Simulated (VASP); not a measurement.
# YSi2Ir2 (P4/nmm) in VASP: single point with PBEsol

Aim: the single point of YSi2Ir2 with PBEsol.

Program: VASP 6.6.1. These are calculated values, not measurements. Logs are shortened: lines on timing, memory, paths and dates and some standing lists are left out, and cuts for length are marked.

### 1 The cell of the first run

Symmetry: P4/nmm, No. 129, tetragonal system. The conventional cell has a = 4.173 Å, b = 4.173 Å, c = 9.954 Å, α = 90.00°, β = 90.00°, γ = 90.00°. Y (site symmetry 4mm) has 9 Ir at 3.18 to 3.71 Å and 9 Si at 3.20 to 3.83 Å and 4 Y at 4.17 Å within 4.2 Å. Si (site symmetry -4m2) has 4 Ir at 2.44 Å and 4 Si at 2.95 Å and 4 Y at 3.21 Å within 3.3 Å. Within 3.3 Å of Si (site symmetry 4mm) lie 5 Ir at 2.41 to 2.46 Å and 4 Y at 3.20 Å. Within 3.3 Å of Ir (site symmetry -4m2) lie 4 Si at 2.46 Å and 4 Ir at 2.95 Å and 4 Y at 3.28 Å. Ir (site symmetry 4mm) has 5 Si at 2.41 to 2.44 Å and 4 Y at 3.18 Å within 3.2 Å.

### 2 Single point, PBEsol (17.33 Å³/atom)

Contents of INCAR:

```
SYSTEM = YSi2Ir2
PREC = Accurate ; ENCUT = 520
EDIFF = 1E-6 ; ISMEAR = 0
SIGMA = 0.1 ; LREAL = .False.
LASPH = .True. ; NELM = 100
ALGO = Fast ; ISIF = 2
LWAVE = .False. ; LCHARG = .False.
GGA = PS ; NBANDS = 48
```

Contents of KPOINTS:

```
regular mesh
0
Gamma
  10 10 4
  0 0 0
```

Contents of POSCAR:

```
YSi2Ir2
1.0
    4.1729627379      0.0000000000      0.0000000000
    0.0000000000      4.1729627379      0.0000000000
    0.0000000000      0.0000000000      9.9540525077
Y Si Ir
2 4 4
Direct
    0.5000000000      0.0000000000      0.2548146675
    0.0000000000      0.5000000000      0.7451853325
    0.0000000000      0.0000000000      0.5000000000
    0.5000000000      0.5000000000      0.5000000000
    0.5000000000      0.0000000000      0.8697945301
    0.0000000000      0.5000000000      0.1302054699
    0.0000000000      0.0000000000      0.0000000000
    0.5000000000      0.5000000000      0.0000000000
    0.5000000000      0.0000000000      0.6273202786
    0.0000000000      0.5000000000      0.3726797214
```

Potentials or basis: VASP PAW PBE potentials, release 64 (Y_sv, Si, Ir).

Command:

```
$ cat potpaw_PBE.64/Y_sv/POTCAR potpaw_PBE.64/Si/POTCAR potpaw_PBE.64/Ir/POTCAR > POTCAR
$ mpirun -np 1 vasp_std > vasp.out
```

OUTCAR:

```text
SYSTEM = YSi2Ir2
   PREC = Accurate
   ENCUT = 520
   EDIFF = 1E-6
   ISMEAR = 0
   LREAL = .False.
   LASPH = .True.
   NELM = 100
   ISIF = 2
   GGA = PS

 ion  position               nearest neighbor table
   1  0.500  0.000  0.255-  10 3.18  10 3.18  10 3.18  10 3.18   6 3.20   6 3.20   6 3.20   6 3.20
                             4 3.21   3 3.21   4 3.21   3 3.21   7 3.28   8 3.28   7 3.28   8 3.28
   2  0.000  0.500  0.745-   9 3.18   9 3.18   9 3.18   9 3.18   5 3.20   5 3.20   5 3.20   5 3.20
                             3 3.21   3 3.21   4 3.21   4 3.21   8 3.28   8 3.28   7 3.28   7 3.28
   3  0.000  0.000  0.500-   9 2.44  10 2.44  10 2.44   9 2.44   4 2.95   4 2.95   4 2.95   4 2.95
                             1 3.21   2 3.21   2 3.21   1 3.21
   4  0.500  0.500  0.500-   9 2.44  10 2.44   9 2.44  10 2.44   3 2.95   3 2.95   3 2.95   3 2.95
                             2 3.21   1 3.21   2 3.21   1 3.21
   5  0.500  0.000  0.870-   9 2.41   8 2.46   7 2.46   8 2.46   7 2.46   2 3.20   2 3.20   2 3.20
                             2 3.20
   6  0.000  0.500  0.130-  10 2.41   8 2.46   7 2.46   7 2.46   8 2.46   1 3.20   1 3.20   1 3.20
                             1 3.20
   7  0.000  0.000  0.000-   5 2.46   6 2.46   6 2.46   5 2.46   8 2.95   8 2.95   8 2.95   8 2.95
                             1 3.28   2 3.28   2 3.28   1 3.28
   8  0.500  0.500  0.000-   5 2.46   6 2.46   5 2.46   6 2.46   7 2.95   7 2.95   7 2.95   7 2.95
                             2 3.28   1 3.28   2 3.28   1 3.28
   9  0.500  0.000  0.627-   5 2.41   4 2.44   3 2.44   4 2.44   3 2.44   2 3.18   2 3.18   2 3.18
                             2 3.18   1 3.71
  10  0.000  0.500  0.373-   6 2.41   4 2.44   3 2.44   3 2.44   4 2.44   1 3.18   1 3.18   1 3.18
                             1 3.18   2 3.71

  LATTYP: Found a simple tetragonal cell.
 ALAT       =     4.1729627379
 C/A-ratio  =     2.3853681743

  Lattice vectors:

 A1 = (   4.1729627379,   0.0000000000,   0.0000000000)
 A2 = (   0.0000000000,   4.1729627379,   0.0000000000)
 A3 = (   0.0000000000,   0.0000000000,   9.9540525077)

Analysis of symmetry for initial positions (statically):
=====================================================================
 Subroutine PRICEL returns:
 Original cell was already a primitive cell.

 Routine SETGRP: Setting up the symmetry group for a
 simple tetragonal supercell.

 Subroutine GETGRP returns: Found 16 space group operations
 (whereof  8 operations were pure point group operations)
 out of a pool of 16 trial point group operations.

The static configuration has the point symmetry D_2d.
 The point group associated with its full space group is D_4h.

Analysis of symmetry for dynamics (positions and initial velocities):
=====================================================================
 Subroutine PRICEL returns:
 Original cell was already a primitive cell.

 Routine SETGRP: Setting up the symmetry group for a
 simple tetragonal supercell.

 Subroutine GETGRP returns: Found 16 space group operations
 (whereof  8 operations were pure point group operations)
 out of a pool of 16 trial point group operations.

The dynamic configuration has the point symmetry D_2d.
 The point group associated with its full space group is D_4h.

 Subroutine INISYM returns: Found 16 space group operations
 (whereof  8 operations are pure point group operations),
 and found     1 'primitive' translations

----------------------------------------------------------------------------------------

                                     Primitive cell

  volume of cell :     173.3361

  direct lattice vectors                    reciprocal lattice vectors
     4.172962738  0.000000000  0.000000000     0.239637893  0.000000000  0.000000000
     0.000000000  4.172962738  0.000000000     0.000000000  0.239637893  0.000000000
     0.000000000  0.000000000  9.954052508     0.000000000  0.000000000  0.100461596

  length of vectors
     4.172962738  4.172962738  9.954052508     0.239637893  0.239637893  0.100461596

  position of ions in fractional coordinates (direct lattice)
     0.500000000  0.000000000  0.254814667
     0.000000000  0.500000000  0.745185333
     0.000000000  0.000000000  0.500000000
     0.500000000  0.500000000  0.500000000
     0.500000000  0.000000000  0.869794530
     0.000000000  0.500000000  0.130205470
     0.000000000  0.000000000  0.000000000
     0.500000000  0.500000000  0.000000000
     0.500000000  0.000000000  0.627320279
     0.000000000  0.500000000  0.372679721

  ion indices of the primitive-cell ions
   primitive index   ion index
                 1           1
                 2           2
                 3           3
                 4           4
                 5           5
                 6           6
                 7           7
                 8           8
                 9           9
                10          10

----------------------------------------------------------------------------------------

 KPOINTS: regular mesh

Automatic generation of k-mesh.
 Grid dimensions read from file:
 generate k-points for:   10   10    4

 Generating k-lattice:

  Cartesian coordinates                     Fractional coordinates (reciprocal lattice)
     0.023963789  0.000000000  0.000000000     0.100000000  0.000000000  0.000000000
     0.000000000  0.023963789  0.000000000     0.000000000  0.100000000  0.000000000
     0.000000000  0.000000000  0.025115399     0.000000000  0.000000000  0.250000000

  Length of vectors
     0.023963789  0.023963789  0.025115399

  Shift w.r.t. Gamma in fractional coordinates (k-lattice)
     0.000000000  0.000000000  0.000000000

 Subroutine IBZKPT returns following result:
 ===========================================

 Found     63 irreducible k-points:

 Following reciprocal coordinates:
            Coordinates               Weight
  0.000000  0.000000  0.000000      1.000000
  0.100000  0.000000  0.000000      4.000000
  0.200000  0.000000  0.000000      4.000000
  0.300000  0.000000  0.000000      4.000000
  0.400000  0.000000  0.000000      4.000000
  0.500000  0.000000  0.000000      2.000000
[... 16 lines left out ...]
  0.100000  0.000000  0.250000      8.000000
  0.200000  0.000000  0.250000      8.000000
 [... further k-points ...]
   k-points           NKPTS =     63   k-points in BZ     NKDIM =     63   number of bands    NBANDS=     48
   number of dos      NEDOS =    301   number of ions     NIONS =     10
   total plane-waves  NPLWV =  81920
   dimension x,y,z NGX =    32 NGY =   32 NGZ =   80
   dimension x,y,z NGXF=    64 NGYF=   64 NGZF=  160
   ions per type =               2   4   4
   NGX,Y,Z   is equivalent  to a cutoff of  12.75, 12.75, 13.36 a.u.
   NGXF,Y,Z  is equivalent  to a cutoff of  25.50, 25.50, 26.72 a.u.
 SYSTEM =  YSi2Ir2
   PREC   = accura    normal or accurate (medium, high low for compatibility)
   ISTART =      0    job   : 0-new  1-cont  2-samecut
   ICHARG =      2    charge: 1-file 2-atom 10-const
   ISPIN  =      1    spin polarized calculation?
   LNONCOLLINEAR =      F non collinear calculations
   LSORBIT =      F    spin-orbit coupling
   LASPH  =      T    aspherical Exc in radial PAW
   ENCUT  =  520.0 eV  38.22 Ry    6.18 a.u.   7.76  7.76 18.51*2*pi/ulx,y,z
   NELM   =    100;   NELMIN=  2; NELMDL= -5     # of ELM steps
   EDIFF  = 0.1E-05   stopping-criterion for ELM
   LREAL  =      F    real-space projection
   EDIFFG = 0.1E-04   stopping-criterion for IOM
   NSW    =      0    number of steps for IOM
   IBRION =     -1    ionic relax: 0-MD 1-quasi-New 2-CG
   NFREE  =      0    steps in history (QN), initial steepest desc. (CG)
   ISIF   =      2    stress and relaxation
   ISYM   =      2    0-nonsym 1-usesym 2-fastsym
   POTIM  = 0.5000    time-step for ionic-motion
   TEBEG  =    0.0;   TEEND  =   0.0 temperature during run
   PSTRESS=    0.0 pullay stress
   NELECT =      74.0000    total number of electrons
   NUPDOWN=      -1.0000    fix difference up-down
   EMIN   =  10.00;   EMAX   =-10.00  energy-range for DOS
   EFERMI =   0.00;   METHOD = LEGACY
   ISMEAR =     0;   SIGMA  =   0.10  broadening in eV -4-tet -1-fermi 0-gaus
   EFERMI_NEDOS =   21; number of points for ismear=-14 and -15
   IALGO  =     68    algorithm
   IMIX   =      4    mixing-type and parameters
     AMIX     =   0.40;   BMIX     =  1.00
     AMIX_MAG =   1.60;   BMIX_MAG =  1.00
  volume/ion in A,a.u.               =      17.33       116.97
  Fermi-wavevector in a.u.,A,eV,Ry     =   1.232695  2.329456 20.674567  1.519538
  Thomas-Fermi vector in A             =   2.367455
   LORBIT       =      0    0 simple, 1 ext, 2 COOP (PROOUT), +10 PAW based schemes
   GGA     = PS    functional components
   LHFCALC =     F    Hartree Fock is set to
   AEXX    =    0.0000 exact exchange contribution
   IVDW    =     0    specifies the selected vdW correction
   LEPSILON=     F    determine dielectric tensor
   LRPA    =     F    only Hartree local field effects (RPA)
 non-spin polarized calculation
 RMM-DIIS sequential band-by-band and
 Gauss-broadening in eV      SIGMA  =   0.10
  energy-cutoff  :      520.00
  volume of cell :      173.34
 maximum number of plane-waves:      4692
 NGX is ok and might be reduce to    32
   NGX = 15   NGY = 15   NGZ = 37

 number of electron      73.9999993 magnetization

 Free energy of the ion-electron system (eV)
  ---------------------------------------------------
  ext. energy  EPLUGINS =         0.00000000
  ---------------------------------------------------
  free energy    TOTEN  =       -86.67423349 eV

  energy without entropy =      -86.64677800  energy(sigma->0) =      -86.66050575

 E-fermi :   7.4057     XC(G=0): -11.7215

 val. band max:        7.4015266800   @ k =   0.4000   0.1000   0.2500
 cond. band min:       7.4104100157   @ k =   0.0000   0.0000   0.0000
 fundamental gap:      0.0088833357
 Fermi energy:         7.4056738673

 k-point     1 :       0.0000    0.0000    0.0000
  band No.  band energies     occupation
      1     -35.0369      2.00000
      2     -35.0366      2.00000
      3     -15.1317      2.00000
      4     -15.1156      2.00000
      5     -15.0106      2.00000
      6     -15.0106      2.00000
[... 40 lines left out ...]
     47      10.8005      0.00000
     48      10.8837      0.00000
[... 1171 lines left out ...]
     47      11.0373      0.00000
     48      11.4341      0.00000

 [... further k-points ...]
[... 5 lines left out ...]
  --------------------------------------------------------------------------------------
  -------------------------------------------------------------------------------------
  Total      -10.3951132    -10.3951132    -10.4349554      0.0000000      0.0000000      0.0000000
  in kB      -96.0839540    -96.0839540    -96.4522225      0.0000000      0.0000000      0.0000000
  external PRESSURE =     -96.2067102 kB  Pullay stress =       0.0000000 kB

 VOLUME and BASIS-vectors are now :
 -----------------------------------------------------------------------------
  energy-cutoff  :      520.00
  volume of cell :      173.34
      direct lattice vectors                 reciprocal lattice vectors
     4.172962738  0.000000000  0.000000000     0.239637893  0.000000000  0.000000000
     0.000000000  4.172962738  0.000000000     0.000000000  0.239637893  0.000000000
     0.000000000  0.000000000  9.954052508     0.000000000  0.000000000  0.100461596

 POSITION                                       TOTAL-FORCE (eV/Angst)
 -----------------------------------------------------------------------------------
      2.08648      0.00000      2.53644        -0.000000     -0.000000     -0.011832
      0.00000      2.08648      7.41761         0.000000      0.000000      0.011832
      0.00000      0.00000      4.97703         0.000000     -0.000000      0.000000
      2.08648      2.08648      4.97703         0.000000     -0.000000      0.000000
      2.08648      0.00000      8.65798         0.000000      0.000000     -0.016656
      0.00000      2.08648      1.29607         0.000000     -0.000000      0.016656
      0.00000      0.00000      0.00000         0.000000     -0.000000      0.000000
      2.08648      2.08648      0.00000         0.000000      0.000000      0.000000
      2.08648      0.00000      6.24438         0.000000      0.000000      0.050129
      0.00000      2.08648      3.70967         0.000000     -0.000000     -0.050129
 -----------------------------------------------------------------------------------
    total drift:                                0.000000     -0.000000     -0.000000

  FREE ENERGIE OF THE ION-ELECTRON SYSTEM (eV)
  ---------------------------------------------------
  free  energy   TOTEN  =       -86.6742334936 eV

  energy  without entropy=      -86.6467779975  energy(sigma->0) =      -86.66050575
```

Wall time 29 min (1 thread of Intel Xeon 8259CL, shared host); peak memory 0.6 GiB.

Results:

* Free energy: -86.6742 eV
* Pressure: -9.6 GPa
* Largest force: 0.050 eV/Å
* Band gap on the k mesh: zero (bands 37 and 38 overlap by 1.86 eV)

Forces in eV/Å, atoms in the order of the input:
```
Y    0.000  0.000 -0.012
Y    0.000  0.000  0.012
Si   0.000  0.000  0.000
Si   0.000  0.000  0.000
Si   0.000  0.000 -0.017
Si   0.000  0.000  0.017
Ir   0.000  0.000  0.000
Ir   0.000  0.000  0.000
Ir   0.000  0.000  0.050
Ir   0.000  0.000 -0.050
```

Caveat: the cell stands under tension; the PAW data sets were made with another functional, which shifts forces and pressure a little; spin-orbit coupling is left out, which moves the levels of the heavy elements.
